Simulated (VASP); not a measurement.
# LiCuAuO2 (Cm) in VASP: reference runs, part 2 of 2

VASP 6.6.1. Earlier steps stand in the parts before.

### Step 3. Single point, PBE (atoms moved at random, drawn with an rms of 0.05 Å)

The input, INCAR:

```
SYSTEM = LiCuAuO2
  PREC = Accurate
  ENCUT = 520
  EDIFF = 1E-7
  ISMEAR = -1
  SIGMA = 0.05
  LREAL = .FALSE.
  LASPH = .TRUE.
  NELM = 100
  ALGO = Normal
  ISIF = 2
  LWAVE = .FALSE.
  LCHARG = .TRUE.
  GGA = PE
  LELF = .TRUE.
  LVHAR = .TRUE.
  NBANDS = 26
```

The input, KPOINTS:

```
regular mesh
0
G
  9 9 4
  0 0 0
```

The input, POSCAR:

```
LiCuAuO2
1.0
    2.8351857308     -1.6558957482      0.0000000000
    2.8351857308      1.6558957482      0.0000000000
   -2.0377817712      0.0000000000      7.2875720081
Au Cu O Li
1 1 2 1
Direct
    0.9820690000      0.9903520000      0.9524340000
    0.5361480000      0.5303930000      0.6352110000
    0.8846390000      0.8699360000      0.6452590000
    0.0935570000      0.0752110000      0.2247490000
    0.4291590000      0.4228260000      0.2446050000
```

Potentials or basis: VASP PAW PBE potentials, release 64 (Au, Cu, O, Li_sv).

The run is started by

```
> cat potpaw_PBE.64/Au/POTCAR potpaw_PBE.64/Cu/POTCAR potpaw_PBE.64/O/POTCAR potpaw_PBE.64/Li_sv/POTCAR > POTCAR
> mpirun -np 1 vasp_std > vasp.out
```

OUTCAR:

```text
SYSTEM = LiCuAuO2
   PREC = Accurate
   ENCUT = 520
   EDIFF = 1E-7
   ISMEAR = -1
   LREAL = .FALSE.
   LASPH = .TRUE.
   NELM = 100
   ISIF = 2
   GGA = PE

 ion  position               nearest neighbor table
   1  0.982  0.990  0.952-   4 1.99   3 2.24   5 2.84   5 2.85   5 2.87   2 2.97   2 3.00   2 3.01

   2  0.536  0.530  0.635-   3 1.88   3 1.90   3 1.93   1 2.97   1 3.00   1 3.01
   3  0.885  0.870  0.645-   2 1.88   2 1.90   2 1.93   1 2.24
   4  0.094  0.075  0.225-   5 1.89   5 1.90   5 1.93   1 1.99
   5  0.429  0.423  0.245-   4 1.89   4 1.90   4 1.93   1 2.84   1 2.85   1 2.87

  LATTYP: Found a base centered monoclinic cell.
 ALAT       =     5.6703714616
 B/A-ratio  =     0.5840519477
 C/A-ratio  =     1.3345011156
 COS(beta)  =    -0.2692943376

  Lattice vectors:

 A1 = (   2.8351857308,  -1.6558957482,   0.0000000000)
 A2 = (   2.8351857308,   1.6558957482,   0.0000000000)
 A3 = (  -2.0377817712,   0.0000000000,   7.2875720081)

Analysis of symmetry for initial positions (statically):
=====================================================================
 Subroutine PRICEL returns:
 Original cell was already a primitive cell.

[... 178 lines left out ...]
 cond. band min:       2.8964911155   @ k =  -0.1111  -0.2222   0.5000
 fundamental gap:      0.0099410424
 Fermi energy:         2.8937324186

 k-point     1 :       0.0000    0.0000    0.0000
  band No.  band energies     occupation
      1     -39.7850      2.00000
      2     -16.0363      2.00000
      3     -13.4017      2.00000
      4      -3.0265      2.00000
      5      -2.6990      2.00000
      6      -2.6150      2.00000
[... 685 lines left out ...]
     25      14.0891      0.00000
     26      15.7936      0.00000

 [... further k-points ...]

------------------------ aborting loop because EDIFF is reached ----------------------------------------

  FORCE on cell =-STRESS in cart. coord.  units (eV):
  Direction    XX          YY          ZZ          XY          YZ          ZX
  --------------------------------------------------------------------------------------
  -------------------------------------------------------------------------------------
  Total       -0.3715665      0.2683996     -0.7405730     -0.0994396     -0.0001559     -0.0821657
  in kB       -8.7000115      6.2844194    -17.3400801     -2.3283191     -0.0036505     -1.9238613
  external PRESSURE =      -6.5852241 kB  Pullay stress =       0.0000000 kB

 VOLUME and BASIS-vectors are now :
 -----------------------------------------------------------------------------
  energy-cutoff  :      520.00
  volume of cell :       68.43
      direct lattice vectors                 reciprocal lattice vectors
     2.835185731 -1.655895748  0.000000000     0.176355289 -0.301951376  0.049313213
     2.835185731  1.655895748  0.000000000     0.176355289  0.301951376  0.049313213
    -2.037781771  0.000000000  7.287572008     0.000000000  0.000000000  0.137219913

 POSITION                                       TOTAL-FORCE (eV/Angst)
 -----------------------------------------------------------------------------------
      3.65133      0.01372      6.94093         0.017481     -0.150201     -0.556946
      1.72942     -0.00953      4.62915         0.245277     -0.177972      0.100263
      3.65965     -0.02435      4.70237        -0.278952      0.248358      0.527961
      0.02050     -0.03038      1.63787        -0.021634      0.160360     -0.175533
      1.91708     -0.01049      1.78258         0.037829     -0.080544      0.104255
 -----------------------------------------------------------------------------------
    total drift:                                0.001039      0.002229      0.000096

  FREE ENERGIE OF THE ION-ELECTRON SYSTEM (eV)
  ---------------------------------------------------
  free  energy   TOTEN  =       -22.0704407484 eV

  energy  without entropy=      -22.0389575650  energy(sigma->0) =      -22.05469916
```

OSZICAR:

```text
N       E                     dE             d eps       ncg     rms          rms(c)
DAV:   1     0.332541688196E+03    0.33254E+03   -0.17282E+04  8492   0.167E+03
[... 12 lines left out ...]
DAV:  14    -0.220706821032E+02   -0.59956E-04   -0.78534E-03 13176   0.146E+00    0.190E-01
DAV:  15    -0.220704617913E+02    0.22031E-03   -0.11228E-03 12968   0.458E-01    0.680E-02
DAV:  16    -0.220704440849E+02    0.17706E-04   -0.19773E-04 12852   0.294E-01    0.185E-02
DAV:  17    -0.220704422947E+02    0.17902E-05   -0.19222E-05 12806   0.919E-02    0.146E-02
DAV:  18    -0.220704411520E+02    0.11426E-05   -0.57115E-06 13040   0.226E-02    0.650E-03
DAV:  19    -0.220704410034E+02    0.14865E-06   -0.68371E-07 11464   0.142E-02    0.449E-03
DAV:  20    -0.220704407306E+02    0.27278E-06   -0.10585E-06  7954   0.203E-02    0.568E-04
DAV:  21    -0.220704407484E+02   -0.17802E-07   -0.18234E-07  6726   0.286E-03
   1 F= -.22070441E+02 E0= -.22054699E+02  d E =-.314832E-01
```

stdout:

```text
POSCAR found type information on POSCAR AuCuO Li
 POSCAR found :  4 types and       5 ions
 scaLAPACK will be used
 LDA part: xc-table for (Slater+PW92), standard interpolation
 POSCAR, INCAR and KPOINTS ok, starting setup
 FFT: planning ... GRIDC
 FFT: planning ... GRID_SOFT
 FFT: planning ... GRID
 WAVECAR not read
 entering main loop
```

It took 2.6 min on 1 thread of Intel Xeon 6975P-C (Granite Rapids), shared host; peak memory 0.41 GiB.

Results:

```
Free energy            : -22.0704 eV
Largest force          : 0.647 eV/Å
Band gap on the k mesh : none (metal or under the smearing width)
```

Forces on the atoms (eV/Å):
```
Au   0.017 -0.150 -0.557
Cu   0.245 -0.178  0.100
O   -0.279  0.248  0.528
O   -0.022  0.160 -0.176
Li   0.038 -0.081  0.104
```

Caveat: the cutoff is under 1.25 times the usual one of these potentials, so pressure, stress and relaxed cells hold a basis-set (Pulay) error; an odd number of electrons without spin polarisation forces a metal; a magnetic or distorted state may lie lower; the run has no spin polarisation; semilocal functionals often make such compounds metallic where correlation or magnetic order opens a gap, which also shifts bond lengths. The run has no spin-orbit coupling, so splittings on Au are missing.
